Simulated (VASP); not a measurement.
# ZrPbO3 (Cmmm) in VASP: notebook

Runs on ZrPbO3. Level: PBEsol. Tasks: single point.

All numbers are computed with VASP 6.6.1; they aren't measurements. Logs are shortened: lines on timing, memory, paths and dates and some standing lists are left out, and cuts for length are marked.

**1. The cell of the first run**

Symmetry: Cmmm, No. 65, orthorhombic system. Conventional cell: a = 5.783 Å, b = 5.930 Å, c = 4.141 Å, α = 90.00°, β = 90.00°, γ = 90.00°. Zr (site symmetry mmm) has 6 O at 2.07 Å within 2.7 Å. Pb (site symmetry mmm) has 12 O at 2.89 to 2.96 Å and 8 Zr at 3.56 to 3.62 Å within 3.8 Å. O (site symmetry mmm) has 2 Zr at 2.07 Å within 2.7 Å. Within 2.7 Å of O (site symmetry 2/m) lie 2 Zr at 2.07 Å.

**2. Single point, PBEsol (strain +0.0250 x Voigt [0, 0, 0, 1, 0, 0])**

File INCAR:

```
PREC = Accurate
ENCUT = 520
EDIFF = 1E-6
ISMEAR = 0
SIGMA = 0.05
LREAL = F
LASPH = T
NELM = 100
ALGO = Normal
ISIF = 2
LWAVE = F
LCHARG = F
GGA = PS
NBANDS = 30
```

File KPOINTS:

```
Automatic mesh
0
Gamma
  8 8 8
```

File POSCAR:

```
ZrPbO3
1.0
    4.1412871263      0.0000000000      0.0000000000
    0.0000000000      4.1412871263      0.0517660891
    0.0000000000      0.0517660891      4.1412871263
Zr Pb O
1 1 3
Direct
    0.0000000000      0.0000000000      0.0000000000
    0.5000000000      0.5000000000      0.5000000000
    0.5000000000      0.0000000000      0.0000000000
    0.0000000000      0.0000000000      0.5000000000
    0.0000000000      0.5000000000      0.0000000000
```

Potentials or basis: VASP PAW PBE potentials, release 64 (Zr_sv, Pb_d, O).

Command:

```console
cat potpaw_PBE.64/Zr_sv/POTCAR potpaw_PBE.64/Pb_d/POTCAR potpaw_PBE.64/O/POTCAR > POTCAR
mpirun -np 1 vasp_std > vasp.out
```

OUTCAR:

```text
PREC = Accurate
   ENCUT = 520
   EDIFF = 1E-6
   ISMEAR = 0
   LREAL = F
   LASPH = T
   NELM = 100
   ISIF = 2
   GGA = PS

 ion  position               nearest neighbor table
   1  0.000  0.000  0.000-   3 2.07   3 2.07   5 2.07   4 2.07   5 2.07   4 2.07   2 3.56   2 3.56
                             2 3.56   2 3.56   2 3.62   2 3.62   2 3.62   2 3.62
   2  0.500  0.500  0.500-   3 2.89   3 2.89   4 2.93   5 2.93   5 2.93   4 2.93   4 2.93   5 2.93
                             5 2.93   4 2.93   3 2.96   3 2.96   1 3.56   1 3.56   1 3.56   1 3.56
   3  0.500  0.000  0.000-   1 2.07   1 2.07   2 2.89   2 2.89   2 2.96   2 2.96
   4  0.000  0.000  0.500-   1 2.07   1 2.07   2 2.93   2 2.93   2 2.93   2 2.93
   5  0.000  0.500  0.000-   1 2.07   1 2.07   2 2.93   2 2.93   2 2.93   2 2.93

  LATTYP: Found a base centered orthorhombic cell.
 ALAT       =     5.7834561144
 B/A-ratio  =     1.0253164557
 C/A-ratio  =     0.7160574999

  Lattice vectors:

 A1 = (   0.0000000000,  -0.0517660891,  -4.1412871263)
 A2 = (   0.0000000000,   4.1412871263,   0.0517660891)
 A3 = (   4.1412871263,   0.0000000000,   0.0000000000)

Analysis of symmetry for initial positions (statically):
=====================================================================
 Subroutine PRICEL returns:
 Original cell was already a primitive cell.

 Routine SETGRP: Setting up the symmetry group for a
 base centered orthorhombic supercell.

 Subroutine GETGRP returns: Found  8 space group operations
 (whereof  8 operations were pure point group operations)
 out of a pool of  8 trial point group operations.

The static configuration has the point symmetry D_2h.

Analysis of symmetry for dynamics (positions and initial velocities):
=====================================================================
 Subroutine PRICEL returns:
 Original cell was already a primitive cell.

 Routine SETGRP: Setting up the symmetry group for a
 base centered orthorhombic supercell.

 Subroutine GETGRP returns: Found  8 space group operations
 (whereof  8 operations were pure point group operations)
 out of a pool of  8 trial point group operations.

The dynamic configuration has the point symmetry D_2h.

 Subroutine INISYM returns: Found  8 space group operations
 (whereof  8 operations are pure point group operations),
 and found     1 'primitive' translations

----------------------------------------------------------------------------------------

                                     Primitive cell

  volume of cell :      71.0130

  direct lattice vectors                    reciprocal lattice vectors
     4.141287126  0.000000000  0.000000000     0.241470820  0.000000000  0.000000000
     0.000000000  4.141287126  0.051766089     0.000000000  0.241508556 -0.003018857
     0.000000000  0.051766089  4.141287126     0.000000000 -0.003018857  0.241508556

  length of vectors
     4.141287126  4.141610652  4.141610652     0.241470820  0.241527423  0.241527423

  position of ions in fractional coordinates (direct lattice)
     0.000000000  0.000000000  0.000000000
     0.500000000  0.500000000  0.500000000
     0.500000000  0.000000000  0.000000000
     0.000000000  0.000000000  0.500000000
     0.000000000  0.500000000  0.000000000

  ion indices of the primitive-cell ions
   primitive index   ion index
                 1           1
                 2           2
                 3           3
                 4           4
                 5           5

----------------------------------------------------------------------------------------

 KPOINTS: Automatic mesh

Automatic generation of k-mesh.
 Grid dimensions read from file:
 generate k-points for:    8    8    8

 Generating k-lattice:

  Cartesian coordinates                     Fractional coordinates (reciprocal lattice)
     0.030183853  0.000000000  0.000000000     0.125000000  0.000000000  0.000000000
     0.000000000  0.030188570 -0.000377357     0.000000000  0.125000000  0.000000000
     0.000000000 -0.000377357  0.030188570     0.000000000  0.000000000  0.125000000

  Length of vectors
     0.030183853  0.030190928  0.030190928

  Shift w.r.t. Gamma in fractional coordinates (k-lattice)
     0.000000000  0.000000000  0.000000000

 Subroutine IBZKPT returns following result:
 ===========================================

 Found    105 irreducible k-points:

 Following reciprocal coordinates:
            Coordinates               Weight
  0.000000  0.000000  0.000000      1.000000
  0.125000  0.000000  0.000000      2.000000
  0.250000  0.000000  0.000000      2.000000
  0.375000  0.000000  0.000000      2.000000
  0.500000  0.000000  0.000000      1.000000
  0.000000  0.125000  0.000000      4.000000
[... 16 lines left out ...]
  0.250000  0.500000  0.000000      4.000000
  0.375000  0.500000  0.000000      4.000000
 [... further k-points ...]
   k-points           NKPTS =    105   k-points in BZ     NKDIM =    105   number of bands    NBANDS=     30
   number of dos      NEDOS =    301   number of ions     NIONS =      5
   total plane-waves  NPLWV =  32768
   dimension x,y,z NGX =    32 NGY =   32 NGZ =   32
   dimension x,y,z NGXF=    64 NGYF=   64 NGZF=   64
   ions per type =               1   1   3
   NGX,Y,Z   is equivalent  to a cutoff of  12.85, 12.84, 12.84 a.u.
   NGXF,Y,Z  is equivalent  to a cutoff of  25.69, 25.69, 25.69 a.u.
 SYSTEM =  unknown system
   PREC   = accura    normal or accurate (medium, high low for compatibility)
   ISTART =      0    job   : 0-new  1-cont  2-samecut
   ICHARG =      2    charge: 1-file 2-atom 10-const
   ISPIN  =      1    spin polarized calculation?
   LNONCOLLINEAR =      F non collinear calculations
   LSORBIT =      F    spin-orbit coupling
   LASPH  =      T    aspherical Exc in radial PAW
   ENCUT  =  520.0 eV  38.22 Ry    6.18 a.u.   7.70  7.70  7.70*2*pi/ulx,y,z
   NELM   =    100;   NELMIN=  2; NELMDL= -5     # of ELM steps
   EDIFF  = 0.1E-05   stopping-criterion for ELM
   LREAL  =      F    real-space projection
   EDIFFG = 0.1E-04   stopping-criterion for IOM
   NSW    =      0    number of steps for IOM
   IBRION =     -1    ionic relax: 0-MD 1-quasi-New 2-CG
   NFREE  =      0    steps in history (QN), initial steepest desc. (CG)
   ISIF   =      2    stress and relaxation
   ISYM   =      2    0-nonsym 1-usesym 2-fastsym
   POTIM  = 0.5000    time-step for ionic-motion
   TEBEG  =    0.0;   TEEND  =   0.0 temperature during run
   PSTRESS=    0.0 pullay stress
   NELECT =      44.0000    total number of electrons
   NUPDOWN=      -1.0000    fix difference up-down
   EMIN   =  10.00;   EMAX   =-10.00  energy-range for DOS
   EFERMI =   0.00;   METHOD = LEGACY
   ISMEAR =     0;   SIGMA  =   0.05  broadening in eV -4-tet -1-fermi 0-gaus
   EFERMI_NEDOS =   21; number of points for ismear=-14 and -15
   IALGO  =     38    algorithm
   IMIX   =      4    mixing-type and parameters
     AMIX     =   0.40;   BMIX     =  1.00
     AMIX_MAG =   1.60;   BMIX_MAG =  1.00
  volume/ion in A,a.u.               =      14.20        95.84
  Fermi-wavevector in a.u.,A,eV,Ry     =   1.395660  2.637415 26.502342  1.947867
  Thomas-Fermi vector in A             =   2.519090
   LORBIT       =      0    0 simple, 1 ext, 2 COOP (PROOUT), +10 PAW based schemes
   GGA     = PS    functional components
   LHFCALC =     F    Hartree Fock is set to
   AEXX    =    0.0000 exact exchange contribution
   IVDW    =     0    specifies the selected vdW correction
   LEPSILON=     F    determine dielectric tensor
   LRPA    =     F    only Hartree local field effects (RPA)
 non-spin polarized calculation
 Gauss-broadening in eV      SIGMA  =   0.05
  energy-cutoff  :      520.00
  volume of cell :       71.01
 maximum number of plane-waves:      1928
 NGX is ok and might be reduce to    32
   NGX = 15   NGY = 15   NGZ = 15

 number of electron      44.0000012 magnetization

 Free energy of the ion-electron system (eV)
  ---------------------------------------------------
  ext. energy  EPLUGINS =         0.00000000
  ---------------------------------------------------
  free energy    TOTEN  =       -41.08667409 eV

  energy without entropy =      -41.08667409  energy(sigma->0) =      -41.08667409

 E-fermi :   5.6528     XC(G=0): -11.2807

 val. band max:        5.4141404920   @ k =   0.0000   0.5000   0.5000
 cond. band min:       7.7033719342   @ k =   0.5000   0.0000   0.0000
 fundamental gap:      2.2892314422
 Fermi energy:         5.6527641445

 k-point     1 :       0.0000    0.0000    0.0000
  band No.  band energies     occupation
      1     -41.3396      2.00000
      2     -19.5925      2.00000
      3     -19.5830      2.00000
      4     -19.5721      2.00000
      5     -11.3332      2.00000
      6     -10.9198      2.00000
[... 22 lines left out ...]
     29      13.0588      0.00000
     30      13.0630      0.00000

 k-point     2 :       0.1250    0.0000    0.0000
  band No.  band energies     occupation
      1     -41.3390      2.00000
      2     -19.6297      2.00000
      3     -19.5915      2.00000
      4     -19.5711      2.00000
      5     -11.2615      2.00000
      6     -10.8897      2.00000
[... 22 lines left out ...]
     29      13.0869      0.00000
     30      13.6343      0.00000

 k-point     3 :       0.2500    0.0000    0.0000
  band No.  band energies     occupation
      1     -41.3376      2.00000
      2     -19.7383      2.00000
      3     -19.5890      2.00000
      4     -19.5686      2.00000
      5     -11.1456      2.00000
      6     -10.8270      2.00000
[... 22 lines left out ...]
     29      13.1400      0.00000
     30      14.7027      0.00000

 k-point     4 :       0.3750    0.0000    0.0000
  band No.  band energies     occupation
      1     -41.3361      2.00000
      2     -19.8417      2.00000
      3     -19.5865      2.00000
      4     -19.5660      2.00000
      5     -11.0670      2.00000
      6     -10.7484      2.00000
[... 616 lines left out ...]
     29      13.5348      0.00000
     30      15.9634      0.00000

 k-point    23 :       0.2500    0.5000    0.0000
  band No.  band energies     occupation
      1     -41.3334      2.00000
      2     -19.8763      2.00000
      3     -19.7287      2.00000
      4     -19.5711      2.00000
      5     -11.0263      2.00000
      6     -10.2860      2.00000
[... 22 lines left out ...]
     29      13.9756      0.00000
     30      16.7064      0.00000

 k-point    24 :       0.3750    0.5000    0.0000
  band No.  band energies     occupation
      1     -41.3320      2.00000
      2     -19.8722      2.00000
      3     -19.8306      2.00000
      4     -19.5682      2.00000
      5     -11.0821      2.00000
      6     -10.2585      2.00000
[... 22 lines left out ...]
     29      14.0776      0.00000
     30      17.5527      0.00000

 [... further k-points ...]
[... 5 lines left out ...]
  --------------------------------------------------------------------------------------
  -------------------------------------------------------------------------------------
  Total        0.1033551      0.1011861      0.1011861      0.0000000     -0.7165233      0.0000000
  in kB        2.3318705      2.2829334      2.2829334      0.0000000    -16.1660069      0.0000000
  external PRESSURE =       2.2992458 kB  Pullay stress =       0.0000000 kB

 VOLUME and BASIS-vectors are now :
 -----------------------------------------------------------------------------
  energy-cutoff  :      520.00
  volume of cell :       71.01
      direct lattice vectors                 reciprocal lattice vectors
     4.141287126  0.000000000  0.000000000     0.241470820  0.000000000  0.000000000
     0.000000000  4.141287126  0.051766089     0.000000000  0.241508556 -0.003018857
     0.000000000  0.051766089  4.141287126     0.000000000 -0.003018857  0.241508556

 POSITION                                       TOTAL-FORCE (eV/Angst)
 -----------------------------------------------------------------------------------
      0.00000      0.00000      0.00000         0.000000     -0.000000      0.000000
      2.07064      2.09653      2.09653         0.000000     -0.000000      0.000000
      2.07064      0.00000      0.00000         0.000000      0.000000     -0.000000
      0.00000      0.02588      2.07064         0.000000     -0.000000      0.000000
      0.00000      2.07064      0.02588         0.000000     -0.000000      0.000000
 -----------------------------------------------------------------------------------
    total drift:                                0.000000      0.000000     -0.000000

  FREE ENERGIE OF THE ION-ELECTRON SYSTEM (eV)
  ---------------------------------------------------
  free  energy   TOTEN  =       -41.0866740870 eV

  energy  without entropy=      -41.0866740870  energy(sigma->0) =      -41.08667409
```

Wall time 69 s (1 thread of Intel Xeon 6975P-C (Granite Rapids), shared host); peak memory 0.32 GiB.

What came out:

* Free energy: -41.0867 eV
* Pressure: 0.2 GPa
* Band gap on the k mesh: 2.29 eV (least direct gap 2.33 eV)

Caveat: the cell differs from its parent crystal (strain +0.0250 x Voigt [0, 0, 0, 1, 0, 0]); the PAW data sets were made with another functional, which shifts forces and pressure a little; spin-orbit coupling is left out, which moves the levels of the heavy elements.

**3. Single point, PBEsol (strain +0.0150 x Voigt [0, 0, 0, 1, 0, 0])**

File INCAR:

```
ALGO = Normal
EDIFF = 1E-6
ENCUT = 520
GGA = PS
ISIF = 2
ISMEAR = 0
LASPH = True
LCHARG = False
LREAL = False
LWAVE = False
NBANDS = 30
NELM = 60
PREC = Accurate
SIGMA = 0.05
```

File KPOINTS:

```
k-points
0
Gamma
  8 8 8
```

POSCAR: that of step 2 with these lines changed.

```diff
@@ -3,4 +3,4 @@
     4.1412871263      0.0000000000      0.0000000000
-    0.0000000000      4.1412871263      0.0517660891
-    0.0000000000      0.0517660891      4.1412871263
+    0.0000000000      4.1412871263      0.0310596534
+    0.0000000000      0.0310596534      4.1412871263
 Zr Pb O
```

Potentials or basis: VASP PAW PBE potentials, release 64 (Zr_sv, Pb_d, O).

Command:

```console
cat potpaw_PBE.64/Zr_sv/POTCAR potpaw_PBE.64/Pb_d/POTCAR potpaw_PBE.64/O/POTCAR > POTCAR
mpirun -np 1 vasp_std > vasp.out
```

Wall time 76 s (1 thread of Intel Xeon 6975P-C (Granite Rapids), shared host); peak memory 0.33 GiB.

It converged, with:

```yaml
Free_energy: -41.0924 eV
Pressure: 0.2 GPa
Band_gap_on_the_k_mesh: 2.31 eV (least direct gap 2.34 eV)
```

Stress tensor (GPa, compression positive):
```
 0.22  0.00  0.00
 0.00  0.22 -0.97
 0.00 -0.97  0.22
```

Levels at points of the mesh, in eV from the valence-band top:
```csv
k point,band 19,band 20,band 21,band 22,band 23,band 24,band 25,band 26
"(0.00, 0.00, 0.00)",-1.02,-0.41,-0.39,-0.38,3.66,3.68,3.70,6.43
"(0.50, 0.00, 0.00)",-1.29,-0.47,-0.40,-0.03,2.31,3.74,5.06,5.12
"(0.00, 0.50, 0.00)",-1.29,-0.44,-0.44,-0.03,2.33,3.72,5.09,5.10
"(0.50, 0.50, 0.00)",-2.11,-1.60,-0.76,0.00,4.30,4.43,4.44,5.93
"(0.00, 0.50, 0.50)",-2.09,-1.60,-0.76,0.00,4.30,4.38,4.50,5.90
"(0.50, 0.50, 0.50)",-3.55,-0.04,-0.03,-0.02,5.61,5.68,5.75,7.25
```

Caveat: the cell differs from its parent crystal (strain +0.0150 x Voigt [0, 0, 0, 1, 0, 0]); the PAW data sets were made with another functional, which shifts forces and pressure a little; spin-orbit coupling is left out, which moves the levels of the heavy elements.

(Part 1 of 2 ends here.)
